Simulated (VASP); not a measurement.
# Ba3Sn5 (Ba3Sn5 (Cmcm)) (Cmcm) in VASP: single point with PBEsol

Aim: the single point of Ba3Sn5 (Ba3Sn5 (Cmcm)) with PBEsol.

All numbers are computed with VASP 6.6.1; they aren't measurements. Logs are shortened: lines on timing, memory, paths and dates and some standing lists are left out, and cuts for length are marked.

**1. The cell of the first run**

The structure is orthorhombic, space group Cmcm (No. 63). The conventional cell has a = 10.917 Å, b = 8.899 Å, c = 11.062 Å, α = 90.00°, β = 90.00°, γ = 90.00°. Within 4.6 Å of Ba (site symmetry 2) lie 10 Sn at 3.52 to 3.77 Å and 5 Ba at 4.43 to 4.55 Å. Ba (site symmetry m2m) has 9 Sn at 3.46 to 3.84 Å and 4 Ba at 4.43 Å within 4.5 Å. Sn (site symmetry m) has 4 Sn at 2.99 to 3.71 Å and 6 Ba at 3.46 to 3.71 Å within 3.9 Å. Within 3.9 Å of Sn (site symmetry m) lie 3 Sn at 2.99 to 3.01 Å and 6 Ba at 3.52 to 3.84 Å. Sn (site symmetry m2m) has 4 Sn at 3.01 to 3.12 Å and 5 Ba at 3.56 to 3.59 Å within 4.0 Å.

**2. Single point, PBEsol**

File INCAR:

```
SYSTEM = Ba3Sn5
ALGO = Normal ; EDIFF = 1E-6
ENCUT = 520 ; GGA = PS
ISIF = 2 ; ISMEAR = -1
KPAR = 4 ; LASPH = .TRUE.
LCHARG = .FALSE. ; LREAL = Auto
LWAVE = .FALSE. ; NBANDS = 114
NELM = 100 ; PREC = Accurate
SIGMA = 0.05
```

File KPOINTS:

```
k-points
0
G
  6 6 4
  0 0 0
```

File POSCAR:

```
Ba3Sn5
1.0
    5.4583820769     -4.4495810376      0.0000000000
    5.4583820769      4.4495810376      0.0000000000
    0.0000000000      0.0000000000     11.0623508491
Ba Sn
6 10
Direct
    0.7061750261      0.7061750261      0.5000000000
    0.2938249739      0.2938249739      0.0000000000
    0.2938249739      0.2938249739      0.5000000000
    0.7061750261      0.7061750261      0.0000000000
    0.1470624210      0.8529375790      0.7500000000
    0.8529375790      0.1470624210      0.2500000000
    0.1945648793      0.8054351207      0.4399645951
    0.8054351207      0.1945648793      0.9399645951
    0.1945648793      0.8054351207      0.0600354049
    0.8054351207      0.1945648793      0.5600354049
    0.5937099196      0.0183721383      0.7500000000
    0.4062900804      0.9816278617      0.2500000000
    0.4533272633      0.5466727367      0.2500000000
    0.5466727367      0.4533272633      0.7500000000
    0.0183721383      0.5937099196      0.2500000000
    0.9816278617      0.4062900804      0.7500000000
```

Potentials or basis: VASP PAW PBE potentials, release 64 (Ba_sv, Sn_d).

On the command line:

```
cat potpaw_PBE.64/Ba_sv/POTCAR potpaw_PBE.64/Sn_d/POTCAR > POTCAR
mpirun -np 4 vasp_std > vasp.out
```

OUTCAR:

```text
SYSTEM = Ba3Sn5
   EDIFF = 1E-6
   ENCUT = 520
   GGA = PS
   ISIF = 2
   ISMEAR = -1
   LASPH = .TRUE.
   LREAL = Auto
   NELM = 100
   PREC = Accurate

 ion  position               nearest neighbor table
   1  0.706  0.706  0.500-  11 3.52  15 3.52  14 3.59  13 3.59  10 3.59   7 3.59   7 3.71  10 3.71
                            12 3.77  16 3.77   5 4.43   6 4.43   3 4.50   3 4.55   3 4.55
   2  0.294  0.294  0.000-  12 3.52  16 3.52  14 3.59  13 3.59   8 3.59   9 3.59   8 3.71   9 3.71
                            15 3.77  11 3.77   5 4.43   6 4.43   4 4.50   4 4.55   4 4.55
   3  0.294  0.294  0.500-  12 3.52  16 3.52  14 3.59  13 3.59  10 3.59   7 3.59   7 3.71  10 3.71
                            15 3.77  11 3.77   5 4.43   6 4.43   1 4.50   1 4.55   1 4.55
   4  0.706  0.706  0.000-  11 3.52  15 3.52  14 3.59  13 3.59   8 3.59   9 3.59   8 3.71   9 3.71
                            12 3.77  16 3.77   5 4.43   6 4.43   2 4.50   2 4.55   2 4.55
   5  0.147  0.853  0.750-   7 3.46   9 3.46  14 3.56  11 3.57  16 3.57  10 3.70   8 3.70  16 3.84
                            11 3.84   1 4.43   2 4.43   3 4.43   4 4.43
   6  0.853  0.147  0.250-   8 3.46  10 3.46  13 3.56  12 3.57  15 3.57   7 3.70   9 3.70  12 3.84
                            15 3.84   1 4.43   2 4.43   3 4.43   4 4.43
   7  0.195  0.805  0.440-  12 2.99  15 2.99  13 3.12   5 3.46   1 3.59   3 3.59   6 3.70   1 3.71
                             3 3.71  10 3.71
   8  0.805  0.195  0.940-  11 2.99  16 2.99  14 3.12   6 3.46   4 3.59   2 3.59   5 3.70   2 3.71
                             4 3.71   9 3.71
   9  0.195  0.805  0.060-  12 2.99  15 2.99  13 3.12   5 3.46   4 3.59   2 3.59   6 3.70   2 3.71
                             4 3.71   8 3.71
  10  0.805  0.195  0.560-  11 2.99  16 2.99  14 3.12   6 3.46   1 3.59   3 3.59   5 3.70   1 3.71
                             3 3.71   7 3.71
  11  0.594  0.018  0.750-   8 2.99  10 2.99  14 3.01   4 3.52   1 3.52   5 3.57   3 3.77   2 3.77
                             5 3.84
  12  0.406  0.982  0.250-   7 2.99   9 2.99  13 3.01   3 3.52   2 3.52   6 3.57   1 3.77   4 3.77
                             6 3.84
  13  0.453  0.547  0.250-  12 3.01  15 3.01   7 3.12   9 3.12   6 3.56   2 3.59   3 3.59   4 3.59
                             1 3.59
  14  0.547  0.453  0.750-  11 3.01  16 3.01   8 3.12  10 3.12   5 3.56   2 3.59   3 3.59   4 3.59
                             1 3.59
  15  0.018  0.594  0.250-   7 2.99   9 2.99  13 3.01   4 3.52   1 3.52   6 3.57   3 3.77   2 3.77
                             6 3.84
  16  0.982  0.406  0.750-   8 2.99  10 2.99  14 3.01   3 3.52   2 3.52   5 3.57   1 3.77   4 3.77
                             5 3.84

  LATTYP: Found a base centered orthorhombic cell.
 ALAT       =     8.8991620752
 B/A-ratio  =     1.2267182080
 C/A-ratio  =     1.2430778039

  Lattice vectors:

 A1 = (  -5.4583820769,  -4.4495810376,   0.0000000000)
 A2 = (   5.4583820769,  -4.4495810376,   0.0000000000)
 A3 = (   0.0000000000,   0.0000000000,  11.0623508491)

Analysis of symmetry for initial positions (statically):
=====================================================================
 Subroutine PRICEL returns:
 Original cell was already a primitive cell.

 Routine SETGRP: Setting up the symmetry group for a
 base centered orthorhombic supercell.

 Subroutine GETGRP returns: Found  8 space group operations
 (whereof  4 operations were pure point group operations)
 out of a pool of  8 trial point group operations.

The static configuration has the point symmetry C_2h.
 The point group associated with its full space group is D_2h.

Analysis of symmetry for dynamics (positions and initial velocities):
=====================================================================
 Subroutine PRICEL returns:
 Original cell was already a primitive cell.

 Routine SETGRP: Setting up the symmetry group for a
 base centered orthorhombic supercell.

 Subroutine GETGRP returns: Found  8 space group operations
 (whereof  4 operations were pure point group operations)
 out of a pool of  8 trial point group operations.

The dynamic configuration has the point symmetry C_2h.
 The point group associated with its full space group is D_2h.

 Subroutine INISYM returns: Found  8 space group operations
 (whereof  4 operations are pure point group operations),
 and found     1 'primitive' translations

----------------------------------------------------------------------------------------

                                     Primitive cell

  volume of cell :     537.3540

  direct lattice vectors                    reciprocal lattice vectors
     5.458382077 -4.449581038  0.000000000     0.091602235 -0.112370130  0.000000000
     5.458382077  4.449581038  0.000000000     0.091602235  0.112370130  0.000000000
     0.000000000  0.000000000 11.062350849     0.000000000  0.000000000  0.090396699

  length of vectors
     7.042208908  7.042208908 11.062350849     0.144975914  0.144975914  0.090396699

  position of ions in fractional coordinates (direct lattice)
     0.706175026  0.706175026  0.500000000
     0.293824974  0.293824974  0.000000000
     0.293824974  0.293824974  0.500000000
     0.706175026  0.706175026  0.000000000
     0.147062421  0.852937579  0.750000000
     0.852937579  0.147062421  0.250000000
[... 8 lines left out ...]
     0.018372138  0.593709920  0.250000000
     0.981627862  0.406290080  0.750000000

  ion indices of the primitive-cell ions
   primitive index   ion index
                 1           1
                 2           2
                 3           3
                 4           4
                 5           5
                 6           6
[... 8 lines left out ...]
                15          15
                16          16

----------------------------------------------------------------------------------------

 KPOINTS: k-points

Automatic generation of k-mesh.
 Grid dimensions read from file:
 generate k-points for:    6    6    4

 Generating k-lattice:

  Cartesian coordinates                     Fractional coordinates (reciprocal lattice)
     0.015267039 -0.018728355  0.000000000     0.166666667  0.000000000  0.000000000
     0.015267039  0.018728355  0.000000000     0.000000000  0.166666667  0.000000000
     0.000000000  0.000000000  0.022599175     0.000000000  0.000000000  0.250000000

  Length of vectors
     0.024162652  0.024162652  0.022599175

  Shift w.r.t. Gamma in fractional coordinates (k-lattice)
     0.000000000  0.000000000  0.000000000

 Subroutine IBZKPT returns following result:
 ===========================================

 Found     39 irreducible k-points:

 Following reciprocal coordinates:
            Coordinates               Weight
  0.000000  0.000000  0.000000      1.000000
  0.166667  0.000000  0.000000      4.000000
  0.333333  0.000000  0.000000      4.000000
  0.500000  0.000000  0.000000      2.000000
  0.166667  0.166667  0.000000      2.000000
  0.333333  0.166667  0.000000      4.000000
[... 16 lines left out ...]
  0.333333  0.333333  0.250000      4.000000
  0.500000  0.333333  0.250000      8.000000
 [... further k-points ...]
   k-points           NKPTS =     39   k-points in BZ     NKDIM =     39   number of bands    NBANDS=    114
   number of dos      NEDOS =    301   number of ions     NIONS =     16
   total plane-waves  NPLWV = 244944
   dimension x,y,z NGX =    54 NGY =   54 NGZ =   84
   dimension x,y,z NGXF=   108 NGYF=  108 NGZF=  168
   ions per type =               6  10
   NGX,Y,Z   is equivalent  to a cutoff of  12.75, 12.75, 12.62 a.u.
   NGXF,Y,Z  is equivalent  to a cutoff of  25.50, 25.50, 25.25 a.u.
 SYSTEM =  Ba3Sn5
   PREC   = accura    normal or accurate (medium, high low for compatibility)
   ISTART =      0    job   : 0-new  1-cont  2-samecut
   ICHARG =      2    charge: 1-file 2-atom 10-const
   ISPIN  =      1    spin polarized calculation?
   LNONCOLLINEAR =      F non collinear calculations
   LSORBIT =      F    spin-orbit coupling
   LASPH  =      T    aspherical Exc in radial PAW
   ENCUT  =  520.0 eV  38.22 Ry    6.18 a.u.  13.09 13.09 20.57*2*pi/ulx,y,z
   NELM   =    100;   NELMIN=  2; NELMDL= -5     # of ELM steps
   EDIFF  = 0.1E-05   stopping-criterion for ELM
   LREAL  =      T    real-space projection
   EDIFFG = 0.1E-04   stopping-criterion for IOM
   NSW    =      0    number of steps for IOM
   IBRION =     -1    ionic relax: 0-MD 1-quasi-New 2-CG
   NFREE  =      0    steps in history (QN), initial steepest desc. (CG)
   ISIF   =      2    stress and relaxation
   ISYM   =      2    0-nonsym 1-usesym 2-fastsym
   POTIM  = 0.5000    time-step for ionic-motion
   TEBEG  =    0.0;   TEEND  =   0.0 temperature during run
   PSTRESS=    0.0 pullay stress
   NELECT =     200.0000    total number of electrons
   NUPDOWN=      -1.0000    fix difference up-down
   EMIN   =  10.00;   EMAX   =-10.00  energy-range for DOS
   EFERMI =   0.00;   METHOD = LEGACY
   ISMEAR =    -1;   SIGMA  =   0.05  broadening in eV -4-tet -1-fermi 0-gaus
   EFERMI_NEDOS =   21; number of points for ismear=-14 and -15
   IALGO  =     38    algorithm
   IMIX   =      4    mixing-type and parameters
     AMIX     =   0.40;   BMIX     =  1.00
     AMIX_MAG =   1.60;   BMIX_MAG =  1.00
  volume/ion in A,a.u.               =      33.58       226.64
  Fermi-wavevector in a.u.,A,eV,Ry     =   1.177601  2.225342 18.867785  1.386743
  Thomas-Fermi vector in A             =   2.313944
   LORBIT       =      0    0 simple, 1 ext, 2 COOP (PROOUT), +10 PAW based schemes
   GGA     = PS    functional components
   LHFCALC =     F    Hartree Fock is set to
   AEXX    =    0.0000 exact exchange contribution
   IVDW    =     0    specifies the selected vdW correction
   LEPSILON=     F    determine dielectric tensor
   LRPA    =     F    only Hartree local field effects (RPA)
 non-spin polarized calculation
  energy-cutoff  :      520.00
  volume of cell :      537.35
 maximum number of plane-waves:     14524
 NGX is ok and might be reduce to    54
   NGX = 27   NGY = 27   NGZ = 41

 number of electron     200.0000001 magnetization

 Free energy of the ion-electron system (eV)
  ---------------------------------------------------
  ext. energy  EPLUGINS =         0.00000000
  ---------------------------------------------------
  free energy    TOTEN  =       -66.14270701 eV

  energy without entropy =      -66.08063168  energy(sigma->0) =      -66.11166935

 E-fermi :   5.1445     XC(G=0):  -9.5628

 val. band max:        5.1348995950   @ k =   0.5000   0.3333   0.2500
 cond. band min:       5.1448399748   @ k =   0.0000   0.0000   0.5000
 fundamental gap:      0.0099403798
 Fermi energy:         5.1445064284

 k-point     1 :       0.0000    0.0000    0.0000
  band No.  band energies     occupation
      1     -22.7825      2.00000
      2     -22.7766      2.00000
      3     -22.7582      2.00000
      4     -22.7579      2.00000
      5     -22.7143      2.00000
      6     -22.7103      2.00000
[... 104 lines left out ...]
    111       7.6842      0.00000
    112       7.7125      0.00000

 k-point     2 :       0.1667    0.0000    0.0000
  band No.  band energies     occupation
      1     -22.7808      2.00000
      2     -22.7755      2.00000
      3     -22.7595      2.00000
      4     -22.7590      2.00000
      5     -22.7142      2.00000
      6     -22.7106      2.00000
[... 2522 lines left out ...]
 k-point    24 :       0.5000    0.3333    0.2500
  band No.  band energies     occupation
      1     -22.7708      2.00000
      2     -22.7699      2.00000
      3     -22.7661      2.00000
      4     -22.7645      2.00000
      5     -22.7139      2.00000
      6     -22.7131      2.00000
[... 104 lines left out ...]
    111       7.0993      0.00000
    112       7.2834      0.00000

 [... further k-points ...]

 [bands above 112 left out]

------------------------ aborting loop because EDIFF is reached ----------------------------------------

  FORCE on cell =-STRESS in cart. coord.  units (eV):
  Direction    XX          YY          ZZ          XY          YZ          ZX
  --------------------------------------------------------------------------------------
  -------------------------------------------------------------------------------------
  Total        0.8180222      0.8297733      0.8268997      0.0000000      0.0000000      0.0000000
  in kB        2.4390189      2.4740562      2.4654884      0.0000000      0.0000000      0.0000000
  external PRESSURE =       2.4595212 kB  Pullay stress =       0.0000000 kB

 VOLUME and BASIS-vectors are now :
 -----------------------------------------------------------------------------
  energy-cutoff  :      520.00
  volume of cell :      537.35
      direct lattice vectors                 reciprocal lattice vectors
     5.458382077 -4.449581038  0.000000000     0.091602235 -0.112370130  0.000000000
     5.458382077  4.449581038  0.000000000     0.091602235  0.112370130  0.000000000
     0.000000000  0.000000000 11.062350849     0.000000000  0.000000000  0.090396699

 POSITION                                       TOTAL-FORCE (eV/Angst)
 -----------------------------------------------------------------------------------
      7.70915      0.00000      5.53118         0.003327      0.000000     -0.000000
      3.20762      0.00000      0.00000        -0.003327      0.000000     -0.000000
      3.20762      0.00000      5.53118        -0.003327      0.000000      0.000000
      7.70915      0.00000      0.00000         0.003327      0.000000      0.000000
      5.45838      3.14085      8.29676         0.000000     -0.009126     -0.000000
      5.45838     -3.14085      2.76559         0.000000      0.009126      0.000000
[... 8 lines left out ...]
      3.34098      2.56001      2.76559        -0.002573     -0.002660      0.000000
      7.57579     -2.56001      8.29676         0.002573      0.002660     -0.000000
 -----------------------------------------------------------------------------------
    total drift:                                0.000000      0.000000     -0.000000

  FREE ENERGIE OF THE ION-ELECTRON SYSTEM (eV)
  ---------------------------------------------------
  free  energy   TOTEN  =       -66.1427070149 eV

  energy  without entropy=      -66.0806316763  energy(sigma->0) =      -66.11166935
```

Wall time 10 min (4 MPI ranks of AMD EPYC 9R45 (Zen 5), shared host); peak memory 1.5 GiB.

Results:

```
Free energy            : -66.1427 eV
Pressure               : 0.2 GPa
Largest force          : 0.015 eV/Å
Band gap on the k mesh : zero (band 100 reaches 5.25 eV, above the bottom of band 101 at 4.98 eV)
```

Forces on the atoms (eV/Å):
```
Ba   0.003  0.000  0.000
Ba  -0.003  0.000  0.000
Ba  -0.003  0.000  0.000
Ba   0.003  0.000  0.000
Ba   0.000 -0.009  0.000
Ba   0.000  0.009  0.000
Sn   0.000 -0.006 -0.014
Sn   0.000  0.006 -0.014
Sn   0.000 -0.006  0.014
Sn   0.000  0.006  0.014
Sn  -0.003  0.003  0.000
Sn   0.003 -0.003  0.000
Sn   0.000  0.014  0.000
Sn   0.000 -0.014  0.000
Sn  -0.003 -0.003  0.000
Sn   0.003  0.003  0.000
```

Caveat: the PAW data sets were made with another functional, which shifts forces and pressure a little; spin-orbit coupling is left out, which moves the levels of the heavy elements.
